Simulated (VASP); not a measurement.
# BaAg2As2: molecular dynamics

Wanted: temperature and structure of BaAg2As2 along a short trajectory. The start is a cell from a database of measured crystal structures.

Program: VASP 6.6.1. Level of theory: LDA; plane waves and PAW (Ba_sv, Ag, As). Results are calculated unless marked as measured.

Most raw output is cut from this account.

## (1) Set-up

It takes space group I4/mmm (No. 139, tetragonal). Conventional cell: a = 4.603 Å, b = 4.603 Å, c = 10.867 Å, α = 90.00°, β = 90.00°, γ = 90.00°. Nearest to Ba lie 10 As at 3.49 to 4.18 Å and 8 Ag at 3.56 Å. Nearest to Ag lie 4 As at 2.72 Å and 4 Ag at 3.25 Å and 4 Ba at 3.56 Å. Nearest to As lie 1 As at 2.52 Å and 4 Ag at 2.72 Å and 5 Ba at 3.49 to 4.18 Å. Farther neighbours are not listed.

## (2) Relax the host

The later steps need the crystal at this functional's own lattice; a raised cutoff keeps the stress reliable while the cell changes.

INCAR reads:

```
SYSTEM = BaAg2As2
PREC = Accurate
ENCUT = 350
EDIFF = 1E-06
NELM = 120
ISMEAR = 1
SIGMA = 0.15
LREAL = .FALSE.
ALGO = Normal
GGA = CA
NBANDS = 27
LASPH = .TRUE.
LORBIT = 11
LWAVE = .FALSE.
LCHARG = .FALSE.
KPAR = 4
IBRION = 2
NSW = 40
ISIF = 3
EDIFFG = -0.02
POTIM = 0.4
```

POSCAR reads:

```
BaAg2As2
1.0
   -2.3012500000      2.3012500000      5.4336000000
    2.3012500000     -2.3012500000      5.4336000000
    2.3012500000      2.3012500000     -5.4336000000
Ba Ag As
1 2 2
Direct
    0.0000000000      0.0000000000      0.0000000000
    0.2500000000      0.7500000000      0.5000000000
    0.7500000000      0.2500000000      0.5000000000
    0.6158000000      0.6158000000      0.0000000000
    0.3842000000      0.3842000000      0.0000000000
```

KPOINTS reads:

```
Automatic mesh
0
Gamma
7 7 7
0 0 0
```

Potentials, in the order of the species: Ba_sv, Ag and As (LDA family, release 64).

The run is started by

```console
mpirun -np 4 vasp_std
```

Run time: 2.1 min. Hardware: 4 MPI ranks of Intel Xeon Platinum 8488C (Sapphire Rapids), shared host; peak memory 1.1 GiB.

Harder data sets than Ba_sv exist (the GW ones), and pressures, volumes and forces can shift noticeably with them. The run keeps the 16 symmetry operations of its start, so it cannot find a distortion of lower symmetry.

Step by step:

```
step  energy less that of the first step (eV)  largest force (eV/Å)  pressure (GPa)  volume (Å³)
   1                                   0.0000                0.5031           -3.47       115.10
   2                                  -0.0905                0.1795            0.56       108.58
   3                                  -0.0906                0.1888            0.45       108.74
   4                                  -0.0995                0.0531            0.22       109.08
   5                                  -0.1045                0.1277           -0.05       109.68
   6                                  -0.1066                0.0946           -0.02       109.63
   7                                  -0.1085                0.0438           -0.01       109.55
   8                                  -0.1077                0.0550            0.04       109.38
   9                                  -0.1090                0.0075            0.02       109.50
```

```
conventional cell, symmetrised  before   after  change
                         a (Å)   4.603   4.436  -3.6 %
                         b (Å)   4.603   4.436  -3.6 %
                         c (Å)  10.867  11.129  +2.4 %
              volume (Å³/atom)   23.02   21.90  -4.9 %
```

The atoms that moved most (Å, as changes of fractional coordinates times the final cell):

```
atom     dx     dy      dz  length
 As4  0.000  0.000   0.027   0.027
 As5  0.000  0.000  -0.027   0.027
```

The relaxed structure:

```xyz
5
Lattice="-2.2180 2.2180 5.5644 2.2180 -2.2180 5.5644 2.2180 2.2180 -5.5644" Properties=species:S:1:pos:R:3 pbc="T T T"
Ba    0.0000    0.0000    0.0000
Ag    2.2180    0.0000    2.7822
Ag    0.0000    2.2180    2.7822
As    0.0000    0.0000    6.8803
As    0.0000    0.0000    4.2485
```

Numbers from this step:

```
electronic cycles                               : 67
electrons                                       : 42
free energy (TOTEN)                             : -23.15 eV
energy at zero smearing                         : -23.15 eV
Fermi energy                                    : 6.032 eV
labelled metallic, from the levels on this mesh : yes
```

The run ended after 9 ionic steps, 0.109 eV below its first step, once forces and stress met EDIFFG = -0.02.

## (3) Molecular dynamics

System of this step: BaAg2As2. The structure is tetragonal, space group I4/mmm (No. 139). The conventional cell has a = 4.436 Å, b = 4.436 Å, c = 11.129 Å, α = 90.00°, β = 90.00°, γ = 90.00°. Ba has 8 As at 3.40 Å and 8 Ag at 3.56 Å nearest. Nearest to Ag lie 4 As at 2.66 Å and 4 Ag at 3.14 Å and 4 Ba at 3.56 Å. Nearest to As lie 1 As at 2.63 Å and 4 Ag at 2.66 Å and 4 Ba at 3.40 Å. Farther neighbours are not listed.

Few k-points, a looser threshold and, at fixed cell, a modest cutoff make many steps affordable, at some cost in the accuracy of forces and more in that of pressure. The electronic smearing is set to the highest ionic temperature of the stage, and to no less than 300 K.

INCAR reads:

```
SYSTEM = BaAg2As2
PREC = Normal
ENCUT = 220
EDIFF = 1E-04
NELM = 120
ISMEAR = -1
SIGMA = 0.0603
LREAL = Auto
ALGO = VeryFast
GGA = CA
NBANDS = 196
LASPH = .TRUE.
LWAVE = .FALSE.
LCHARG = .FALSE.
KPAR = 4
IBRION = 0
NSW = 150
POTIM = 2
TEBEG = 700
TEEND = 700
ISYM = 0
ISIF = 2
NELMIN = 4
MAXMIX = 40
NBLOCK = 1
RANDOM_SEED = 306535 0 0
NWRITE = 1
MDALGO = 4
NHC_NCHAINS = 3
NHC_PERIOD = 40
```

POSCAR reads:

```
BaAg2As2
1.0
   -4.4359547680      4.4359547680     11.1288664052
    4.4359547680     -4.4359547680     11.1288664052
    4.4359547680      4.4359547680    -11.1288664052
Ba Ag As
8 16 16
Direct
    0.0000000000      0.0000000000      0.0000000000
    0.0000000000      0.0000000000      0.5000000000
    0.0000000000      0.5000000000      0.0000000000
    0.0000000000      0.5000000000      0.5000000000
    0.5000000000      0.0000000000      0.0000000000
    0.5000000000      0.0000000000      0.5000000000
    0.5000000000      0.5000000000      0.0000000000
    0.5000000000      0.5000000000      0.5000000000
    0.1250000000      0.3750000000      0.2500000000
    0.1250000000      0.3750000000      0.7500000000
    0.1250000000      0.8750000000      0.2500000000
    0.1250000000      0.8750000000      0.7500000000
    0.6250000000      0.3750000000      0.2500000000
    0.6250000000      0.3750000000      0.7500000000
    0.6250000000      0.8750000000      0.2500000000
    0.6250000000      0.8750000000      0.7500000000
    0.3750000000      0.1250000000      0.2500000000
    0.3750000000      0.1250000000      0.7500000000
    0.3750000000      0.6250000000      0.2500000000
    0.3750000000      0.6250000000      0.7500000000
    0.8750000000      0.1250000000      0.2500000000
    0.8750000000      0.1250000000      0.7500000000
    0.8750000000      0.6250000000      0.2500000000
    0.8750000000      0.6250000000      0.7500000000
    0.3091209614      0.3091209614      0.0000000000
    0.3091209613      0.3091209614      0.5000000000
    0.3091209614      0.8091209614      0.0000000000
    0.3091209614      0.8091209614      0.5000000000
    0.8091209614      0.3091209613      0.0000000000
    0.8091209613      0.3091209613      0.5000000000
    0.8091209613      0.8091209613      0.0000000000
    0.8091209613      0.8091209614      0.5000000000
    0.1908790386      0.1908790387      0.0000000000
    0.1908790386      0.1908790387      0.5000000000
    0.1908790386      0.6908790386      0.0000000000
    0.1908790387      0.6908790387      0.5000000000
    0.6908790386      0.1908790386      0.0000000000
    0.6908790387      0.1908790387      0.5000000000
    0.6908790386      0.6908790386      0.0000000000
    0.6908790386      0.6908790386      0.5000000000
```

KPOINTS reads:

```
Automatic mesh
0
Gamma
2 2 2
0 0 0
```

The run is started by

```console
mpirun -np 4 vasp_std
```

It took 2 h on 4 MPI ranks; peak memory 3.3 GiB; 7.3 h of CPU time.

The trajectory, sampled:

```
time (fs)  T (K)  potential (meV/atom)
      2.0    700                   0.0
     22.0    595                  13.4
     42.0    377                  42.2
     62.0    278                  57.8
     82.0    333                  56.3
    102.0    397                  54.0
    122.0    411                  57.1
    142.0    387                  64.9
    160.0    378                  71.0
    180.0    426                  71.4
    200.0    506                  69.1
    220.0    602                  65.3
    240.0    681                  63.8
    260.0    720                  66.4
    280.0    742                  70.2
    300.0    755                  74.0
```

Mean square displacement at the end: Ba 0.045 Å², Ag 0.078 Å², As 0.070 Å².

Positions (Å) and forces (eV/Å) at 300.0 fs:

```xyz
40
Lattice="-4.436 4.436 11.129 4.436 -4.436 11.129 4.436 4.436 -11.129" Properties=species:S:1:pos:R:3:forces:R:3 pbc="T T T"
Ba    0.262    0.074    0.257   -1.373   -0.075   -1.090
Ba    6.568   -2.116    5.624    0.087   -0.366   -0.137
Ba    2.035    6.591    5.491    0.705   -0.045    0.427
Ba    4.583    0.168   -0.234   -0.608   -1.080    1.041
Ba   -2.157    2.193    5.489   -0.222    0.458    0.374
Ba    4.360    0.153   11.135    0.140   -0.819   -0.337
Ba    4.448    4.419   -0.014   -0.070   -0.012    0.279
Ba    2.297    2.156    5.636    0.016    0.779   -0.213
Ag    1.940   -0.118    2.862    0.521   -0.210    0.213
Ag    4.332    2.281   -2.869   -0.324   -0.013   -0.234
Ag    4.313   -2.255    8.537   -0.192   -0.206   -0.110
Ag    6.435   -0.250    2.827    0.033    0.388   -0.041
Ag    0.112    1.899    8.267   -0.064    1.771    0.967
Ag    2.212    4.250    2.958    0.329    0.200   -0.476
Ag    2.258   -0.062   13.841   -0.500    0.212   -0.365
Ag    4.769    2.186    8.513   -0.599   -0.032   -0.468
Ag    0.130    2.597    2.566    0.881   -0.838    0.359
Ag    2.276    4.471   -2.805   -0.004    0.067    0.166
Ag    2.234   -0.078    8.275    0.284   -0.269    0.707
Ag    4.714    2.010    2.882   -0.121    0.792   -0.635
Ag   -2.464    4.510    8.420    0.183    0.833   -0.768
Ag   -0.154    6.863    2.777   -0.095   -0.167    0.103
Ag   -0.279    2.345   13.971   -0.003   -0.089   -0.387
Ag    2.206    4.274    8.399    0.284    0.501   -0.536
As    0.196    0.078    6.812   -0.673   -1.789   -0.120
As    2.487    1.975    1.364    0.157    0.704    0.329
As    2.474   -2.353   12.601   -0.877   -0.267   -0.672
As    4.421   -0.092    7.009    0.645    0.288   -0.290
As    2.039    6.483    1.068    0.797    0.157    1.112
As   -0.006    4.483    6.788   -0.230   -0.385    0.278
As    0.113    0.005   17.730   -0.783   -0.074    0.432
As    2.081    2.250   12.284   -0.073   -0.274    0.757
As   -0.108    0.198    4.437   -0.176   -0.136   -1.557
As    2.175    2.231   -1.239   -0.267    0.679   -0.306
As    6.411    2.123   -1.321    1.299    0.820   -0.385
As    4.222    0.097    4.341    0.070   -0.893    0.266
As   -1.937    2.557    9.750    0.151   -1.347    0.347
As   -0.104    4.566    4.073    0.580    0.715    1.118
As    0.091   -0.007   15.185   -0.198    0.301    0.438
As    2.320    2.231    9.848    0.299   -0.276   -0.579
```

Numbers from this step:

```yaml
electronic_cycles: 628
electrons: 336
mean_temperature_over_the_second_half: 594.0 K
mean_potential_energy_over_the_second_half: -4.528 eV/atom
```

Second half of the stage. Table of pair distribution g(r) by r; read off at these points:

```
r (Å)  Ag-Ag  Ag-As  Ag-Ba  As-As  As-Ba  Ba-Ba
 0.04      0      0      0      0      0      0
 0.30      0      0      0      0      0      0
 0.64      0      0      0      0      0      0
 0.90      0      0      0      0      0      0
 1.24      0      0      0      0      0      0
 1.50      0      0      0      0      0      0
 1.84      0      0      0      0      0      0
 2.10      0      0      0      0      0      0
 2.44      0   2.30      0   1.12      0      0
 2.70   1.35   7.20      0  0.894      0      0
 2.96   2.94  0.965      0  0.287  0.268      0
 3.13   2.54  0.043  0.171  0.342   2.92      0
 3.30   1.60      0   2.24  0.154   6.03      0
 3.56  0.674      0   6.28  0.026   3.65      0
 3.90  0.286      0  0.725  0.528  0.769      0
 4.16   0.31  0.218      0   1.99  0.735  0.813
 4.41   2.12  0.867      0   4.18  0.378   4.53
 4.50   1.75  0.999      0   3.45  0.239   3.70
 4.76  0.244   1.82      0  0.761  0.185  0.355
 5.10  0.064   2.30      0  0.926      0      0
 5.36   0.46   1.26   1.12  0.658      0      0
 5.61  0.711  0.472   4.04  0.244  0.085      0
 5.70  0.525  0.365   4.03   0.34  0.247      0
 5.96  0.735  0.398   1.59   0.81    0.9  0.622
```

Beyond half the shortest lattice vector, 4.4 Å, g(r) counts periodic images.

From every step, with the plain mean of all displacements taken off; figures from the saved frames alone differ a little. The mean square displacement by time:

```
time (fs)  Ba (Å²)  Ag (Å²)  As (Å²)
       10    0.001   0.0018   0.0021
       20   0.0039    0.007    0.008
       30   0.0083   0.0148   0.0165
       40    0.014   0.0242   0.0257
       50   0.0203   0.0342   0.0342
       60   0.0268    0.044   0.0409
       70    0.033   0.0532   0.0461
       80   0.0386   0.0618   0.0504
       90   0.0431   0.0698   0.0547
      100   0.0464   0.0772   0.0599
      110   0.0484   0.0838   0.0666
      120    0.049   0.0895   0.0751
      130   0.0486    0.094   0.0854
      140   0.0473    0.097   0.0966
      150   0.0457   0.0984    0.108
      160    0.044   0.0984    0.118
      170   0.0425    0.097    0.125
      180   0.0414   0.0948    0.130
      190   0.0409   0.0922    0.131
      200   0.0409   0.0897    0.129
      210   0.0413   0.0873    0.123
      220   0.0421   0.0852    0.116
      230   0.0433   0.0835    0.107
      240   0.0447    0.082   0.0984
      250   0.0463   0.0805   0.0904
      260   0.0477   0.0791   0.0834
      270   0.0485    0.078   0.0779
      280   0.0483   0.0774   0.0737
      290   0.0471   0.0774    0.071
```

## (4) What came out

```yaml
stage_1_nhc_700_to_700_k: mean temperature over the second half 594 K
```

Over the second half of the last stage the temperature averages 594 K, against a target of 700 K at its end. The stage lasts 298 fs, and over its second half the mean square displacements average 0.044 Å² for Ba, 0.086 Å² for Ag and 0.10 Å² for As. In the last stage all atoms vibrate about fixed places. The run is short and the cell small, so averages carry sampling noise and a crystal can overheat past its melting point. The mean temperature lies 15 % under its target: the short run had not settled, so its averages are not those of equilibrium. Pair distances beyond half the cell's width count periodic images.

[Lines on the potential files, build, host, timing and source positions are cut from VASP's logs without a mark.]

[Logs are printed without paths, hosts, clocks, repeated set-up lines and the standing remarks that a program may print on its own settings, such as how far it seeks lower states.]

[Hosts, paths, dates, database ids (printed as entryN), source tags and the programs' standing remarks are cut or masked in the printed files.]

[Runs that stopped without an error message from VASP are left out.]
